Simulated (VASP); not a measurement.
# In2O3 (Ia-3) in VASP: a series of runs, part 2 of 2

VASP 6.6.1. The steps go on from the part before.

## 4. Single point, PBE

File INCAR:

```
SYSTEM = TaIn15O24
PREC = Accurate ; ENCUT = 520
EDIFF = 1E-6 ; ISMEAR = -1
SIGMA = 0.01 ; LREAL = Auto
LASPH = .True. ; NELM = 100
ALGO = Fast ; ISIF = 2
LWAVE = .False. ; LCHARG = .False.
GGA = PE ; NBANDS = 201
NELECT = 349.0
```

File KPOINTS:

```
Automatic mesh
0
Gamma
  1 1 1
  0.25 0.25 0.25
```

File POSCAR:

```
TaIn15O24
1.0
   -5.1442825100      5.1442825100      5.1442825100
    5.1442825100     -5.1442825100      5.1442825100
    5.1442825100      5.1442825100     -5.1442825100
In Ta O
15 1 24
Direct
    0.2798163914      0.5342951174      0.7483857000
    0.7198482029      0.4659092552      0.2509959239
   -0.0001750323      0.5000848885     -0.0003101283
   -0.0001752551      0.0000991653      0.4997032165
    0.7485515184      0.2800708521      0.5338982122
    0.2511188771      0.7201160521      0.4655006683
    0.7850010760      0.0324630405      0.7505585077
    0.2145707391      0.9676753923      0.2488065316
    0.5340000286      0.7487746738      0.2796825912
    0.7506966063      0.7852870021      0.0321024976
    0.4998366445      0.0001040835     -0.0002720019
    0.2489185431      0.2148691980      0.9672652891
    0.4656500725      0.2514269673      0.7197431473
    0.9674054672      0.2491957368      0.2144651257
    0.0322307758      0.7509788287      0.7849003848
    0.4997874277      0.5000340736      0.4996391726
    0.5438568239      0.7550389844      0.5503996442
    0.7547899767      0.5508108748      0.5437490333
    0.5074956282      0.2403055898      0.9689627375
    0.7654399500      0.7209974013      0.2616492403
    0.2448375122      0.4493274855      0.4555963702
    0.2728447894      0.0043662151      0.0430814980
    0.4490438444      0.4560083540      0.2446899268
    0.9564324809      0.7270429192      0.9953869157
    0.7378799473      0.2344695840      0.2787849463
    0.9691037956      0.5077852862      0.2399272237
    0.2400517787      0.9693729463      0.5073747263
    0.0431774847      0.2731033683      0.0039678160
    0.0305813670      0.4924653765      0.7594883485
    0.7267814327      0.9957677971      0.9563158116
    0.2789029690      0.7381521373      0.2340704191
    0.9955291360      0.9567046224      0.7266754504
    0.7207423234      0.2620678614      0.7653259507
    0.2618118185      0.7657437562      0.7205994475
    0.2341735815      0.2791733452      0.7377044524
    0.4921500403      0.7598574909      0.0304529706
    0.0041015173      0.0434549632      0.2727149409
    0.7596242537      0.0308197443      0.4920177972
    0.5505553453      0.5441514300      0.7546519769
    0.4557272318      0.2450940684      0.4488891789
```

Potentials or basis: VASP PAW PBE potentials, release 64 (In_d, Ta_pv, O).

Command:

```bash
$ cat potpaw_PBE.64/In_d/POTCAR potpaw_PBE.64/Ta_pv/POTCAR potpaw_PBE.64/O/POTCAR > POTCAR
$ mpirun -np 1 vasp_std > vasp.out
```

It took 4.9 min on 1 thread of AMD EPYC 9R45 (Zen 5), shared host; peak memory 0.69 GiB.

The run converged. Its results:

| Quantity | Value |
| --- | --- |
| Free energy | -241.6567 eV |
| Largest force | 0.069 eV/Å |
| Band gap on the k mesh | none (metal or under the smearing width) |

Forces in eV/Å, atoms in the order of the input:
```
In  -0.014 -0.007  0.003
In   0.010  0.008 -0.002
In   0.002  0.007 -0.002
In  -0.002  0.007 -0.004
In   0.004 -0.011 -0.008
In  -0.007  0.015  0.009
In  -0.003 -0.006 -0.004
In   0.003  0.002  0.006
In  -0.006  0.004 -0.013
In  -0.005 -0.013 -0.003
In   0.001  0.007 -0.005
In   0.005  0.004  0.009
In   0.001 -0.007  0.008
In   0.002  0.005  0.011
In  -0.003 -0.002 -0.001
Ta   0.002  0.001  0.000
O    0.046 -0.034  0.038
O   -0.032  0.036  0.046
O   -0.003  0.004  0.004
O   -0.005  0.003  0.012
O    0.033 -0.037 -0.045
O    0.009  0.005  0.002
O   -0.037 -0.046  0.034
O    0.000 -0.010 -0.007
O   -0.011  0.004 -0.004
O    0.004 -0.005  0.003
O    0.005  0.004 -0.004
O   -0.001  0.009  0.006
O   -0.005  0.003 -0.006
O   -0.009 -0.009  0.000
O   -0.004 -0.013  0.005
O   -0.006 -0.001 -0.010
O    0.001  0.010 -0.005
O    0.014 -0.005  0.001
O    0.006 -0.003 -0.013
O    0.004 -0.007 -0.003
O    0.008  0.001  0.008
O   -0.002 -0.005  0.003
O    0.038  0.044 -0.033
O   -0.044  0.034 -0.038
```

Levels at points of the mesh, in eV from the Fermi level:
```
           k point  band 170  band 171  band 172  band 173  band 174  band 175  band 176  band 177  band 178  band 179
(0.25, 0.25, 0.25)     -3.42     -3.38     -3.35     -3.35     -3.34      0.00      0.19      0.19      0.57      0.81
```

Caveat: the cell carries a net charge on a neutralising background, which shifts energy and pressure; the cell is charged against a uniform background, so pressure and absolute levels hang on convention; an odd number of electrons without spin polarisation forces a metal; a magnetic or distorted state may lie lower.

## 5. Single point, PBE

File INCAR:

```
ALGO = Fast ; EDIFF = 1E-6
ENCUT = 520 ; GGA = PE
ISIF = 2 ; ISMEAR = -1
LASPH = T ; LCHARG = F
LREAL = Auto ; LWAVE = F
NBANDS = 201 ; NELECT = 349.0
NELM = 100 ; PREC = Accurate
SIGMA = 0.01
```

KPOINTS is that of step 4.

File POSCAR:

```
TaIn15O24
1.0
   -5.1442825100      5.1442825100      5.1442825100
    5.1442825100     -5.1442825100      5.1442825100
    5.1442825100      5.1442825100     -5.1442825100
In Ta O
15 1 24
Direct
    0.2839120500      0.5339120500      0.7500000000
    0.7160879500      0.4660879500      0.2500000000
    0.0000000000      0.5000000000      0.0000000000
    0.0000000000      0.0000000000      0.5000000000
    0.7500000000      0.2839120500      0.5339120500
    0.2500000000      0.7160879500      0.4660879500
    0.7839120500      0.0339120500      0.7500000000
    0.2160879500      0.9660879500      0.2500000000
    0.5339120500      0.7500000000      0.2839120500
    0.7500000000      0.7839120500      0.0339120500
    0.5000000000      0.0000000000      0.0000000000
    0.2500000000      0.2160879500      0.9660879500
    0.4660879500      0.2500000000      0.7160879500
    0.9660879500      0.2500000000      0.2160879500
    0.0339120500      0.7500000000      0.7839120500
    0.5000000000      0.5000000000      0.5000000000
    0.5369999000      0.7721351800      0.5442245900
    0.7721351800      0.5442245900      0.5369999000
    0.5072247000      0.2351352800      0.9630001000
    0.7720894200      0.7278648200      0.2648647200
    0.2278648200      0.4557754100      0.4630001000
    0.2720894200      0.0072247000      0.0442245900
    0.4557754100      0.4630001000      0.2278648200
    0.9557754100      0.7279105800      0.9927753000
    0.7351352800      0.2279105800      0.2721351800
    0.9630001000      0.5072247000      0.2351352800
    0.2351352800      0.9630001000      0.5072247000
    0.0442245900      0.2720894200      0.0072247000
    0.0369999000      0.4927753000      0.7648647200
    0.7279105800      0.9927753000      0.9557754100
    0.2721351800      0.7351352800      0.2279105800
    0.9927753000      0.9557754100      0.7279105800
    0.7278648200      0.2648647200      0.7720894200
    0.2648647200      0.7720894200      0.7278648200
    0.2279105800      0.2721351800      0.7351352800
    0.4927753000      0.7648647200      0.0369999000
    0.0072247000      0.0442245900      0.2720894200
    0.7648647200      0.0369999000      0.4927753000
    0.5442245900      0.5369999000      0.7721351800
    0.4630001000      0.2278648200      0.4557754100
```

Potentials or basis: VASP PAW PBE potentials, release 64 (In_d, Ta_pv, O).

Command:

```bash
$ cat potpaw_PBE.64/In_d/POTCAR potpaw_PBE.64/Ta_pv/POTCAR potpaw_PBE.64/O/POTCAR > POTCAR
$ mpirun -np 1 vasp_std > vasp.out
```

OUTCAR:

```text
EDIFF = 1E-6
   ENCUT = 520
   GGA = PE
   ISIF = 2
   ISMEAR = -1
   LASPH = T
   LREAL = Auto
   NELECT = 349.0
   NELM = 100
   PREC = Accurate

 ion  position               nearest neighbor table
   1  0.284  0.534  0.750-  29 2.16  35 2.16  36 2.24  21 2.24  39 2.25  34 2.25  11 3.40  16 3.40
                             6 3.42  10 3.42  15 3.42  13 3.42   3 3.89   4 3.89   9 3.91  14 3.91
   2  0.716  0.466  0.250-  20 2.16  26 2.16  19 2.24  18 2.24  23 2.25  25 2.25  11 3.40  16 3.40
                            12 3.42   5 3.42  14 3.42   9 3.42   4 3.89   3 3.89   6 3.91  10 3.91
   3  0.000  0.500  0.000-  24 2.21  28 2.21  26 2.21  29 2.21  31 2.21  33 2.21   5 3.40   6 3.40
                             7 3.40   8 3.40  14 3.40  15 3.40   9 3.89  13 3.89   2 3.89  10 3.89
   4  0.000  0.000  0.500-  32 2.21  37 2.21  27 2.21  38 2.21  20 2.21  35 2.21   7 3.40   8 3.40
                             9 3.40  10 3.40  12 3.40  13 3.40   5 3.89   6 3.89  14 3.89  15 3.89
   5  0.750  0.284  0.534-  25 2.16  38 2.16  29 2.24  40 2.24  18 2.25  33 2.25   3 3.40  16 3.40
                            15 3.42   2 3.42   7 3.42  13 3.42   4 3.89  11 3.89  14 3.91   1 3.91
   6  0.250  0.716  0.466-  27 2.16  34 2.16  26 2.24  17 2.24  21 2.25  31 2.25   3 3.40  16 3.40
[... 295 lines left out ...]
      4     -12.7718      2.00000
      5     -12.4846      2.00000
      6     -12.4846      2.00000
[... 178 lines left out ...]
    185      10.5012      0.00000
    186      10.5564      0.00000
 [bands above 186 left out]

------------------------ aborting loop because EDIFF is reached ----------------------------------------

  FORCE on cell =-STRESS in cart. coord.  units (eV):
  Direction    XX          YY          ZZ          XY          YZ          ZX
  --------------------------------------------------------------------------------------
  -------------------------------------------------------------------------------------
  Total      -14.7499923    -14.7499923    -14.7499923      2.1432054      2.1432054      2.1432054
  in kB      -43.3978237    -43.3978237    -43.3978237      6.3057965      6.3057965      6.3057965
  external PRESSURE =     -43.3978237 kB  Pullay stress =       0.0000000 kB

 VOLUME and BASIS-vectors are now :
 -----------------------------------------------------------------------------
  energy-cutoff  :      520.00
  volume of cell :      544.55
      direct lattice vectors                 reciprocal lattice vectors
    -5.144282510  5.144282510  5.144282510     0.000000000  0.097195284  0.097195284
     5.144282510 -5.144282510  5.144282510     0.097195284  0.000000000  0.097195284
     5.144282510  5.144282510 -5.144282510     0.097195284  0.097195284  0.000000000

 POSITION                                       TOTAL-FORCE (eV/Angst)
 -----------------------------------------------------------------------------------
      5.14428      2.57214      0.34891         0.704341      0.000017     -0.517658
      0.00000      2.57214      4.79538        -0.704341     -0.000017      0.517658
      2.57214     -2.57214      2.57214        -0.000000     -0.000000      0.000000
      2.57214      2.57214     -2.57214         0.000000     -0.000000      0.000000
      0.34891      5.14428      2.57214        -0.517658      0.704341      0.000017
      4.79538      0.00000      2.57214         0.517658     -0.704341     -0.000017
[... 32 lines left out ...]
      3.93492      4.00925      1.59004        -1.503821     -1.412755      0.930909
      1.13504      3.55424      1.20937         1.412755     -0.930909      1.503821
 -----------------------------------------------------------------------------------
    total drift:                                0.000000      0.000000     -0.000000

  FREE ENERGIE OF THE ION-ELECTRON SYSTEM (eV)
  ---------------------------------------------------
  free  energy   TOTEN  =      -240.1889537008 eV

  energy  without entropy=     -240.1750892388  energy(sigma->0) =     -240.18202147
```

OSZICAR:

```text
N       E                     dE             d eps       ncg     rms          rms(c)
DAV:   1     0.627781720819E+04    0.62778E+04   -0.14838E+05   410   0.241E+03
DAV:   2     0.146514362023E+04   -0.48127E+04   -0.46705E+04   402   0.744E+02
DAV:   3    -0.425807958287E+02   -0.15077E+04   -0.14122E+04   426   0.341E+02
DAV:   4    -0.277205696722E+03   -0.23462E+03   -0.23070E+03   532   0.135E+02
DAV:   5    -0.285063638334E+03   -0.78579E+01   -0.77663E+01   524   0.287E+01    0.458E+01
RMM:   6    -0.239704568011E+03    0.45359E+02   -0.20905E+02   566   0.295E+01    0.194E+01
RMM:   7    -0.240446754071E+03   -0.74219E+00   -0.22164E+01   574   0.114E+01    0.107E+01
RMM:   8    -0.240163925802E+03    0.28283E+00   -0.37530E+00   536   0.524E+00    0.252E+00
RMM:   9    -0.240159412613E+03    0.45132E-02   -0.11752E+00   638   0.294E+00    0.124E+00
RMM:  10    -0.240188246694E+03   -0.28834E-01   -0.31064E-01   599   0.115E+00    0.101E+00
RMM:  11    -0.240187668295E+03    0.57840E-03   -0.52666E-02   573   0.819E-01    0.196E-01
RMM:  12    -0.240188738508E+03   -0.10702E-02   -0.17802E-02   646   0.344E-01    0.195E-01
RMM:  13    -0.240188879473E+03   -0.14097E-03   -0.35492E-03   617   0.157E-01    0.943E-02
RMM:  14    -0.240188925284E+03   -0.45811E-04   -0.13089E-03   676   0.718E-02    0.346E-02
RMM:  15    -0.240188946704E+03   -0.21420E-04   -0.21112E-04   664   0.327E-02    0.146E-02
RMM:  16    -0.240188952703E+03   -0.59982E-05   -0.60662E-05   623   0.148E-02    0.568E-03
RMM:  17    -0.240188953333E+03   -0.63080E-06   -0.14666E-05   444   0.716E-03    0.358E-03
RMM:  18    -0.240188953701E+03   -0.36744E-06   -0.38637E-06   308   0.480E-03
   1 F= -.24018895E+03 E0= -.24018202E+03  d E =-.138645E-01
```

Wall time 5 min (1 thread of AMD EPYC 9R45 (Zen 5), shared host); peak memory 0.72 GiB.

Results:

| Quantity | Value |
| --- | --- |
| Free energy | -240.1890 eV |
| Largest force | 2.264 eV/Å |
| Band gap on the k mesh | none (metal or under the smearing width) |

Forces on the atoms (eV/Å):
```
In   0.704  0.000 -0.518
In  -0.704  0.000  0.518
In   0.000  0.000  0.000
In   0.000  0.000  0.000
In  -0.518  0.704  0.000
In   0.518 -0.704  0.000
In   0.226  0.309  0.319
In  -0.226 -0.309 -0.319
In   0.000 -0.518  0.704
In   0.319  0.226  0.309
In   0.000  0.000  0.000
In  -0.319 -0.226 -0.309
In   0.000  0.518 -0.704
In  -0.309 -0.319 -0.226
In   0.309  0.319  0.226
Ta   0.000  0.000  0.000
O   -1.413  0.931 -1.504
O    0.931 -1.504 -1.413
O    0.248 -0.010 -0.008
O   -0.015 -0.027 -0.260
O   -0.931  1.504  1.413
O    0.081  0.066  0.027
O    1.504  1.413 -0.931
O   -0.027 -0.081 -0.066
O    0.260  0.015  0.027
O   -0.008  0.248 -0.010
O   -0.010 -0.008  0.248
O    0.027  0.081  0.066
O    0.008 -0.248  0.010
O   -0.081 -0.066 -0.027
O    0.027  0.260  0.015
O   -0.066 -0.027 -0.081
O   -0.027 -0.260 -0.015
O   -0.260 -0.015 -0.027
O    0.015  0.027  0.260
O   -0.248  0.010  0.008
O    0.066  0.027  0.081
O    0.010  0.008 -0.248
O   -1.504 -1.413  0.931
O    1.413 -0.931  1.504
```

Caveat: the cell carries a net charge on a neutralising background, which shifts energy and pressure; the cell is charged against a uniform background, so pressure and absolute levels hang on convention; an odd number of electrons without spin polarisation forces a metal; a magnetic or distorted state may lie lower. Spin-orbit coupling is left out, which matters for the levels of Ta.
